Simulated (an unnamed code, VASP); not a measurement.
# BAs: VASP beside the unnamed code, part 2 of 2

Wanted: the spread between two codes on one cell, functional and k mesh. The cell is taken from a series of runs on this material, whose earlier steps may have relaxed, scaled, displaced or heated it; both programs get it as it stands.

VASP 6.6.1 and the unnamed code.

So far: Starting point; the unnamed code: zone-centre phonons, PBE.

## Step 3: VASP: zone-centre phonons, PBE

Level of this step: PBE; plane waves and PAW (B, As) (VASP).

The same cell, functional and mesh now go to VASP, with its own data sets.

Lines of VASP's logs that name or quote its potential files are left out.

Contents of INCAR:

```
SYSTEM = BAs
PREC = Accurate
ENCUT = 500
EDIFF = 1E-08
NELM = 120
ISMEAR = 0
SIGMA = 0.01
LREAL = .FALSE.
ALGO = Normal
GGA = PE
NBANDS = 10
LORBIT = 11
LWAVE = .FALSE.
LCHARG = .FALSE.
ISIF = 2
IBRION = 8
LEPSILON = .TRUE.
LASPH = .TRUE.
GGA_COMPAT = .FALSE.
EFERMI = MIDGAP
KPAR = 2
```

Contents of POSCAR:

```
BAs
1.0
    0.0000000000      2.4094241858      2.3806173713
    2.4094241858      0.0000000000      2.3806173713
    2.4094241858      2.4094241858      0.0000000000
B As
1 1
Direct
    0.0000000000      0.0000000000      0.0000000000
    0.7500000000      0.7500000000      0.7500000000
```

Contents of KPOINTS:

```
Automatic mesh
0
Gamma
12 12 12
0 0 0
```

PAW data sets: B and As (PBE family, release 64).

Started as:

```bash
> mpirun -np 2 vasp_std
```

Numbers of over 12 decimals in the logs are rounded to 6 here.

What it wrote:

```text
[banner, memory and clock lines left out]
running    2 mpi-ranks, on    1 nodes
 distrk:  each k-point on    1 cores,    2 groups
 distr:  one band on    1 cores,    1 groups

 POSCAR found type information on POSCAR B As
 POSCAR found :  2 types and       2 ions
 LDA part: xc-table for (Slater+PW92), standard interpolation
 POSCAR, INCAR and KPOINTS ok, starting setup
 FFT: planning ... GRIDC
 FFT: planning ... GRID_SOFT
 FFT: planning ... GRID
 WAVECAR not read
 entering main loop
       N       E                     dE             d eps       ncg     rms          rms(c)
DAV:   1     0.122911144672E+02    0.12291E+02   -0.37642E+03  3260   0.688E+02
DAV:   2    -0.113658715400E+02   -0.23657E+02   -0.22314E+02  4514   0.102E+02
DAV:   3    -0.120207206917E+02   -0.65485E+00   -0.65352E+00  3864   0.172E+01
DAV:   4    -0.120225128803E+02   -0.17922E-02   -0.17920E-02  3992   0.100E+00
DAV:   5    -0.120225155401E+02   -0.26598E-05   -0.26598E-05  3820   0.386E-02    0.483E+00
DAV:   6    -0.114730295332E+02    0.54949E+00   -0.16005E+00  3522   0.550E+00    0.236E+00
DAV:   7    -0.114168561169E+02    0.56173E-01   -0.18508E-01  3946   0.227E+00    0.968E-01
DAV:   8    -0.114102471353E+02    0.66090E-02   -0.20497E-02  3652   0.861E-01    0.995E-02
DAV:   9    -0.114105568766E+02   -0.30974E-03   -0.72919E-04  3748   0.169E-01    0.570E-02
DAV:  10    -0.114107209101E+02   -0.16403E-03   -0.21924E-04  3588   0.955E-02    0.131E-02
DAV:  11    -0.114107263856E+02   -0.54755E-05   -0.58798E-06  4100   0.174E-02    0.110E-02
DAV:  12    -0.114107264286E+02   -0.42932E-07   -0.27842E-06  3600   0.977E-03    0.330E-03
DAV:  13    -0.114107264784E+02   -0.49844E-07   -0.83780E-08  3934   0.201E-03    0.112E-03
DAV:  14    -0.114107265945E+02   -0.11609E-06   -0.15787E-08  3578   0.868E-04    0.109E-04
DAV:  15    -0.114107265998E+02   -0.52858E-08   -0.37278E-10  2076   0.152E-04
   1 F= -.11410727E+02 E0= -.11410727E+02  d E =0.000000E+00
 Linear response reoptimize wavefunctions to high precision
DAV:   1    -0.114107265905E+02    0.92974E-08   -0.99209E-11  2316   0.575E-05
DAV:   2    -0.114107265905E+02   -0.14779E-11   -0.41591E-12  1978   0.146E-05
 Linear response G [H, r] |phi>, progress :
  Direction:   1
       N       E                     dE             d eps       ncg     rms
RMM:   1    -0.441587127856E+02   -0.44159E+02   -0.31435E+01  8322   0.456E+01
RMM:   2    -0.345353693479E+02    0.96233E+01   -0.23781E+00  5362   0.110E+01
RMM:   3    -0.345748660172E+02   -0.39497E-01    0.56542E-02  5623   0.916E-01
RMM:   4    -0.345820376866E+02   -0.71717E-02    0.97194E-03  5773   0.103E-01
RMM:   5    -0.345829354281E+02   -0.89774E-03    0.10329E-03  5785   0.124E-02
RMM:   6    -0.345830311370E+02   -0.95709E-04    0.81374E-05  5815   0.199E-03
RMM:   7    -0.345830408350E+02   -0.96980E-05   -0.13855E-05  5356   0.578E-04
RMM:   8    -0.345830425506E+02   -0.17156E-05   -0.31806E-05  4884   0.402E-04
RMM:   9    -0.345830426189E+02   -0.68293E-07   -0.31939E-05  4439   0.384E-04
RMM:  10    -0.345830426268E+02   -0.78363E-08   -0.31009E-05  3870   0.383E-04
RMM:  11    -0.345830426965E+02   -0.69754E-07   -0.23774E-05  3500   0.385E-04
 Linear response G [H, r] |phi>, progress :
  Direction:   2
       N       E                     dE             d eps       ncg     rms
RMM:   1    -0.356501934185E+02   -0.35650E+02    0.16193E+01  8154   0.431E+01
RMM:   2    -0.300051809436E+02    0.56450E+01   -0.16723E+00  5312   0.963E+00
RMM:   3    -0.300450769754E+02   -0.39896E-01    0.57406E-02  5670   0.803E-01
RMM:   4    -0.300519004372E+02   -0.68235E-02    0.93002E-03  5798   0.913E-02
RMM:   5    -0.300527573310E+02   -0.85689E-03    0.98937E-04  5813   0.113E-02
RMM:   6    -0.300528491094E+02   -0.91778E-04    0.78744E-05  5779   0.185E-03
RMM:   7    -0.300528583592E+02   -0.92497E-05   -0.12971E-05  5309   0.551E-04
RMM:   8    -0.300528600347E+02   -0.16755E-05   -0.31894E-05  4880   0.387E-04
RMM:   9    -0.300528599183E+02    0.11641E-06   -0.31189E-05  4441   0.370E-04
RMM:  10    -0.300528600822E+02   -0.16392E-06   -0.33559E-05  3995   0.370E-04
RMM:  11    -0.300528598686E+02    0.21365E-06   -0.37870E-05  3537   0.370E-04
 Linear response G [H, r] |phi>, progress :
  Direction:   3
       N       E                     dE             d eps       ncg     rms
RMM:   1    -0.394927446522E+02   -0.39493E+02   -0.15103E+00  8084   0.445E+01
RMM:   2    -0.323136966291E+02    0.71790E+01   -0.24608E+00  5296   0.103E+01
RMM:   3    -0.323190525185E+02   -0.53559E-02   -0.20106E-02  5629   0.863E-01
RMM:   4    -0.323193186845E+02   -0.26617E-03    0.55763E-05  5750   0.981E-02
RMM:   5    -0.323193498734E+02   -0.31189E-04    0.30436E-05  5733   0.120E-02
RMM:   6    -0.323193529519E+02   -0.30785E-05    0.55164E-06  5753   0.191E-03
RMM:   7    -0.323193532723E+02   -0.32037E-06    0.33314E-06  5229   0.529E-04
RMM:   8    -0.323193533180E+02   -0.45776E-07    0.11833E-06  4747   0.355E-04
[...]
RMM:   4    -0.594866295526E+00   -0.21406E-06   -0.23572E-07  5597   0.219E-03
RMM:   5    -0.594866296549E+00   -0.10228E-08   -0.27976E-09  5090   0.218E-04
 change of polarisation eV/A/(eV/A) component  2 :     0.484     1.190    -0.320
 dielectric tensor                  component  2 :     3.165     8.789    -2.096
[...]
dielectric tensor                  component  2 :     1.710     9.924     0.128
 Linear response to external field, progress :
  Direction:   3
       N       E                     dE             d eps       ncg     rms          rms(c)
RMM:   1    -0.671012271624E+00   -0.67101E+00   -0.30326E+00 12591   0.300E+00
RMM:   2    -0.687878506841E+00   -0.16866E-01   -0.67972E-03  9257   0.409E-01    0.126E+00
RMM:   3    -0.680293961528E+00    0.75845E-02   -0.56993E-03  9450   0.447E-01    0.743E-01
RMM:   4    -0.714650660629E+00   -0.34357E-01   -0.84227E-03  9241   0.571E-01    0.843E-02
RMM:   5    -0.720494831463E+00   -0.58442E-02   -0.19463E-04  9453   0.935E-02    0.124E-02
RMM:   6    -0.720822203515E+00   -0.32737E-03   -0.32214E-06  9704   0.131E-02    0.625E-03
RMM:   7    -0.721093316326E+00   -0.27111E-03   -0.22462E-06  9449   0.113E-02    0.516E-04
RMM:   8    -0.721101474481E+00   -0.81582E-05   -0.14493E-08 10045   0.808E-04    0.160E-04
RMM:   9    -0.721100175502E+00    0.12990E-05    0.36017E-09  9306   0.327E-04    0.419E-05
RMM:  10    -0.721100620810E+00   -0.44531E-06    0.28191E-10  8743   0.998E-05    0.500E-06
 change of polarisation eV/A/(eV/A) component  3 :     0.480     0.105     1.332
 dielectric tensor                  component  3 :     3.145     0.688     9.718
 Linear response DOF=           4
 Linear response progress:
  Degree of freedom:   1/  4
       N       E                     dE             d eps       ncg     rms          rms(c)
RMM:   1    -0.430768794050E-01   -0.43077E-01    0.25933E-03 22781   0.109E+00
RMM:   2    -0.401358921579E-01    0.29410E-02   -0.10803E-03 14942   0.217E-01    0.940E-02
RMM:   3    -0.402122441286E-01   -0.76352E-04   -0.11247E-04 15844   0.619E-02    0.503E-02
RMM:   4    -0.404852880859E-01   -0.27304E-03   -0.10677E-04 15432   0.592E-02    0.792E-03
RMM:   5    -0.404555937747E-01    0.29694E-04   -0.11384E-06 16367   0.925E-03    0.694E-04
RMM:   6    -0.404531184178E-01    0.24754E-05   -0.13499E-08 16442   0.852E-04    0.334E-04
RMM:   7    -0.404525054997E-01    0.61292E-06   -0.26306E-09 16554   0.411E-04    0.505E-05
RMM:   8    -0.404526896707E-01   -0.18417E-06    0.12398E-09 16917   0.100E-04    0.165E-05
RMM:   9    -0.404526524655E-01    0.37205E-07    0.26808E-09 17170   0.458E-05    0.460E-06
RMM:  10    -0.404526564740E-01   -0.40085E-08    0.25001E-09 16855   0.270E-05    0.546E-07
 first order change of Fermi-energy   0.15213E-04
 force on displaced ion       1 direction 1 : -16.338   0.000   0.000
 Born effective charge ion    1 direction 1 :  -0.487   0.000   0.000
 Linear response progress:
  Degree of freedom:   2/  4
       N       E                     dE             d eps       ncg     rms          rms(c)
RMM:   1    -0.427281019032E-01   -0.42728E-01    0.39382E-03 13098   0.108E+00
RMM:   2    -0.401182118183E-01    0.26099E-02   -0.10688E-03  8791   0.212E-01    0.931E-02
RMM:   3    -0.401908155028E-01   -0.72604E-04   -0.11105E-04  9249   0.610E-02    0.498E-02
RMM:   4    -0.404588648868E-01   -0.26805E-03   -0.10169E-04  9016   0.583E-02    0.799E-03
RMM:   5    -0.404299829912E-01    0.28882E-04   -0.11453E-06  9520   0.926E-03    0.703E-04
RMM:   6    -0.404275071767E-01    0.24758E-05   -0.14428E-08  9536   0.871E-04    0.330E-04
RMM:   7    -0.404267757568E-01    0.73142E-06   -0.61391E-09  9630   0.423E-04    0.545E-05
RMM:   8    -0.404269559703E-01   -0.18021E-06   -0.25814E-09  9809   0.107E-04    0.169E-05
RMM:   9    -0.404269188509E-01    0.37119E-07   -0.22010E-09  9996   0.474E-05    0.464E-06
RMM:  10    -0.404269244189E-01   -0.55681E-08   -0.22530E-09  9724   0.264E-05    0.119E-06
 first order change of Fermi-energy   0.44179E-03
 force on displaced ion       1 direction 3 :  -0.000  -0.000 -16.371
 Born effective charge ion    1 direction 3 :   0.000   0.000  -0.504
 Linear response progress:
  Degree of freedom:   3/  4
       N       E                     dE             d eps       ncg     rms          rms(c)
RMM:   1    -0.391299605493E-01   -0.39130E-01    0.31669E-02 23217   0.114E+00
RMM:   2    -0.368592840185E-01    0.22707E-02   -0.85502E-04 15153   0.214E-01    0.942E-02
RMM:   3    -0.367405300349E-01    0.11875E-03   -0.13936E-06 16257   0.292E-02    0.561E-02
RMM:   4    -0.367570805054E-01   -0.16550E-04   -0.20911E-05 15850   0.363E-02    0.357E-03
RMM:   5    -0.367558512155E-01    0.12293E-05    0.28412E-07 16693   0.363E-03    0.860E-04
RMM:   6    -0.367529858879E-01    0.28653E-05    0.45433E-08 16457   0.104E-03    0.226E-04
RMM:   7    -0.367508800047E-01    0.21059E-05    0.20232E-08 16889   0.357E-04    0.354E-05
RMM:   8    -0.367508348830E-01    0.45122E-07    0.66252E-09 17412   0.521E-05    0.244E-05
RMM:   9    -0.367509740222E-01   -0.13914E-06    0.14300E-09 16999   0.514E-05    0.322E-06
RMM:  10    -0.367509624530E-01    0.11569E-07   -0.12782E-09 16529   0.203E-05    0.190E-06
RMM:  11    -0.367509594673E-01    0.29857E-08   -0.75702E-09 15377   0.200E-05    0.115E-07
 first order change of Fermi-energy   0.21129E-04
 force on displaced ion       2 direction 1 : -16.334  -0.000   0.000
 Born effective charge ion    2 direction 1 :   0.481   0.000   0.000
 Linear response progress:
  Degree of freedom:   4/  4
       N       E                     dE             d eps       ncg     rms          rms(c)
RMM:   1    -0.387407770011E-01   -0.38741E-01    0.32867E-02 13342   0.113E+00
RMM:   2    -0.367826443959E-01    0.19581E-02   -0.88100E-04  8927   0.211E-01    0.928E-02
RMM:   3    -0.366538508780E-01    0.12879E-03   -0.18093E-05  9524   0.293E-02    0.553E-02
RMM:   4    -0.366578728457E-01   -0.40220E-05   -0.25375E-05  9242   0.366E-02    0.359E-03
RMM:   5    -0.366576669411E-01    0.20590E-06   -0.22201E-07  9719   0.376E-03    0.841E-04
RMM:   6    -0.366551934087E-01    0.24735E-05   -0.16264E-08  9591   0.101E-03    0.231E-04
RMM:   7    -0.366528961624E-01    0.22972E-05   -0.24493E-09  9814   0.399E-04    0.343E-05
RMM:   8    -0.366528446259E-01    0.51536E-07   -0.60366E-10 10150   0.535E-05    0.237E-05
RMM:   9    -0.366529643355E-01   -0.11971E-06   -0.19137E-09  9904   0.510E-05    0.234E-06
RMM:  10    -0.366529553018E-01    0.90337E-08   -0.84533E-10  9640   0.201E-05    0.127E-06
 first order change of Fermi-energy   0.27761E-03
 force on displaced ion       2 direction 3 :  -0.000  -0.000 -16.371
 Born effective charge ion    2 direction 3 :   0.000   0.000   0.498
 Born effective charges drift removed
 Linear response finished
```

OUTCAR, selected parts (step 3):

```text
ion  position               nearest neighbor table
   1  0.000  0.000  0.000-   2 2.08   2 2.08   2 2.08   2 2.08
   2  0.750  0.750  0.750-   1 2.08   1 2.08   1 2.08   1 2.08

  LATTYP: Found a body centered tetragonal cell.
 ALAT       =     3.4074403611
 C/A-ratio  =     1.3973053783

 Subroutine GETGRP returns: Found  8 space group operations
 (whereof  8 operations were pure point group operations)

The static configuration has the point symmetry D_2d.

 Found    163 irreducible k-points:

   k-points           NKPTS =    163   k-points in BZ     NKDIM =    163   number of bands    NBANDS=     10

   dimension x,y,z NGX =    28 NGY =   28 NGZ =   28
   dimension x,y,z NGXF=    56 NGYF=   56 NGZF=   56

   ENCUT  =  500.0 eV  36.75 Ry    6.06 a.u.   6.18  6.18  6.21*2*pi/ulx,y,z

   NELECT =       8.0000    total number of electrons

 k-points in reciprocal lattice and weights: Automatic mesh
   0.00000000  0.00000000  0.00000000       0.001
   0.08333333  0.00000000  0.00000000       0.005
   0.16666667  0.00000000  0.00000000       0.005
   0.25000000  0.00000000  0.00000000       0.005
   0.33333333  0.00000000  0.00000000       0.005
   0.41666667  0.00000000  0.00000000       0.005
   0.50000000  0.00000000  0.00000000       0.002
   0.08333333  0.08333333  0.00000000       0.001
   0.16666667  0.08333333  0.00000000       0.005
[...]
-0.33333333  0.16666667  0.50000000       0.002
  -0.25000000  0.25000000  0.50000000       0.001

 average (electrostatic) potential at core
       1 -26.9626       2 -48.9108

  Total        0.1082517      0.1082517      0.5231833      0.0000000      0.0000000      0.0000000
  in kB        6.2747896      6.2747896     30.3262224      0.0000000      0.0000000      0.0000000
  external PRESSURE =      14.2919339 kB  Pullay stress =       0.0000000 kB

  energy-cutoff  :      500.00
  volume of cell :       27.64
      direct lattice vectors                 reciprocal lattice vectors
     0.000000000  2.409424186  2.380617371    -0.207518461  0.207518461  0.210029552
     2.409424186  0.000000000  2.380617371     0.207518461 -0.207518461  0.210029552
     2.409424186  2.409424186  0.000000000     0.207518461  0.207518461 -0.210029552

 POSITION                                       TOTAL-FORCE (eV/Angst)
 -----------------------------------------------------------------------------------
      0.00000      0.00000      0.00000        -0.000000     -0.000000     -0.000000
      3.61414      3.61414      3.57093         0.000000      0.000000      0.000000
 -----------------------------------------------------------------------------------
    total drift:                                0.000000      0.000000      0.000000

 MACROSCOPIC STATIC DIELECTRIC TENSOR (including local field effects in DFT)
 ------------------------------------------------------
           9.924046     0.000000     0.000000
          -0.000000     9.924046     0.000000
           0.000000    -0.000000     9.717923
 ------------------------------------------------------

 PIEZOELECTRIC TENSOR (including local field effects)  for field in x, y, z        (C/m^2)
          XX          YY          ZZ          XY          YZ          ZX
  --------------------------------------------------------------------------------
  x     0.00000     0.00000     0.00000     0.00000    -0.07126     0.00000
  y     0.00000     0.00000     0.00000     0.00000     0.00000    -0.07126
  z     0.00000     0.00000     0.00000    -0.08229     0.00000     0.00000

 BORN EFFECTIVE CHARGES (including local field effects) (in |e|, cummulative output)
 ---------------------------------------------------------------------------------
 ion    1
    1    -0.48246     0.00000     0.00000
    2     0.00000    -0.48246     0.00000
    3     0.00000     0.00000    -0.50065
 ion    2
    1     0.48246     0.00000     0.00000
    2     0.00000     0.48246     0.00000
    3     0.00000     0.00000     0.50065

 Eigenvectors and eigenvalues of the dynamical matrix
 ----------------------------------------------------

   1 f  =   20.579264 THz   129.303332 2PiTHz  686.450371 cm-1    85.108961 meV
             X         Y         Z           dx          dy          dz
      0.000000  0.000000  0.000000    -0.000000    0.000000   -0.934828
      3.614136  3.614136  3.570926    -0.000000    0.000000    0.355101

   2 f  =   20.558173 THz   129.170810 2PiTHz  685.746836 cm-1    85.021733 meV
             X         Y         Z           dx          dy          dz
      0.000000  0.000000  0.000000     0.934840   -0.000000    0.000000
      3.614136  3.614136  3.570926    -0.355070    0.000000    0.000000

   3 f  =   20.558173 THz   129.170810 2PiTHz  685.746836 cm-1    85.021733 meV
             X         Y         Z           dx          dy          dz
      0.000000  0.000000  0.000000     0.000000    0.934840    0.000000
      3.614136  3.614136  3.570926     0.000000   -0.355070    0.000000

   4 f/i=    0.000135 THz     0.000846 2PiTHz    0.004492 cm-1     0.000557 meV
             X         Y         Z           dx          dy          dz
      0.000000  0.000000  0.000000    -0.000000   -0.000000    0.355101
      3.614136  3.614136  3.570926    -0.000000   -0.000000    0.934828

   5 f/i=    0.000811 THz     0.005096 2PiTHz    0.027053 cm-1     0.003354 meV
             X         Y         Z           dx          dy          dz
      0.000000  0.000000  0.000000    -0.354844   -0.012667   -0.000000
      3.614136  3.614136  3.570926    -0.934245   -0.033351   -0.000000

   6 f/i=    0.000811 THz     0.005096 2PiTHz    0.027053 cm-1     0.003354 meV
             X         Y         Z           dx          dy          dz
      0.000000  0.000000  0.000000    -0.012667    0.354844    0.000000
      3.614136  3.614136  3.570926    -0.033351    0.934245    0.000000

 MACROSCOPIC STATIC DIELECTRIC TENSOR IONIC CONTRIBUTION
 ------------------------------------------------------
           0.093278     0.000000     0.000000
           0.000000     0.093278     0.000000
           0.000000     0.000000     0.100232
 ------------------------------------------------------

 ELASTIC MODULI CONTR FROM IONIC RELAXATION (kBar)
 Direction    XX          YY          ZZ          XY          YZ          ZX
 --------------------------------------------------------------------------------
 XX           0.0000      0.0000      0.0000      0.0000      0.0000      0.0000
 YY           0.0000      0.0000      0.0000      0.0000      0.0000      0.0000
 ZZ           0.0000      0.0000      0.0000      0.0000      0.0000      0.0000
 XY           0.0000      0.0000      0.0000   -170.5266      0.0000      0.0000
 YZ           0.0000      0.0000      0.0000      0.0000   -163.2962      0.0000
 ZX           0.0000      0.0000      0.0000      0.0000      0.0000   -157.6915
 --------------------------------------------------------------------------------

 PIEZOELECTRIC TENSOR IONIC CONTR  for field in x, y, z        (C/m^2)
          XX          YY          ZZ          XY          YZ          ZX
  --------------------------------------------------------------------------------
  x     0.00000     0.00000     0.00000     0.00000     0.11613     0.00000
  y     0.00000     0.00000     0.00000     0.00000     0.00000     0.11412
  z     0.00000     0.00000     0.00000     0.12302     0.00000     0.00000
```

## Step 4: Comparison

Known differences besides the potentials themselves: fixed occupations in the unnamed code, narrow Gaussian smearing in VASP; VASP's response is taken on the typed mesh, the unnamed code refines its own for the field response alone; the data sets hold 18 valence electrons in the unnamed code (on its PAW soft_1 files) and 8 in VASP; the cutoff is 420 eV in the unnamed code and 500 eV in VASP. Total energies have different zeros and are not compared.

The two programs side by side:

```csv
quantity,unnamed code,VASP,difference
ε∞ xx,9.90,9.92,-0.19 %
ε∞ yy,9.90,9.92,-0.19 %
ε∞ zz,9.70,9.72,-0.21 %
Born charge of B1 (mean of the diagonal) (e),-0.46,-0.49,+0.03
Born charge of As2 (mean of the diagonal) (e),0.46,0.49,-0.03
optical mode 1 to 2 (cm⁻¹),680.9,685.7,-0.70 %
optical mode 3 (cm⁻¹),681.8,686.5,-0.67 %
```

Modes are paired by rising frequency, not by their patterns, so a pair may set unlike modes beside each other; they are those without the splitting of longitudinal modes.

## Step 5: What came out

- r.m.s. difference of the optical zone-centre modes, each program's sorted by frequency (zone-centre phonons, PBE): 4.8 cm⁻¹
- difference in optical mode 1 to 2 (zone-centre phonons, PBE): -0.7 %

What this shows: The r.m.s. difference of the optical zone-centre modes, each program's sorted by frequency is 4.8 cm⁻¹ (zone-centre phonons, PBE). The data sets hold unlike numbers of valence electrons (18 in the unnamed code and 8 in VASP), so part of the differences may come from the potentials. Among the rows given in per cent, the largest difference of the zone-centre phonons, PBE pair is in optical mode 1 to 2, -0.7 %. How closely two codes agree says nothing of how well the functional describes the real material.

[Lines on the potential files, build, host, timing and source positions are cut from VASP's logs without a mark.]

[Logs are printed without paths, hosts, clocks, repeated set-up lines and the standing remarks that a program may print on its own settings, such as how far it seeks lower states.]

[Hosts, paths, dates, database ids (printed as entryN), source tags and the programs' standing remarks are cut or masked in the printed files.]

[VASP runs that did not converge can be left out without a line of their own.]
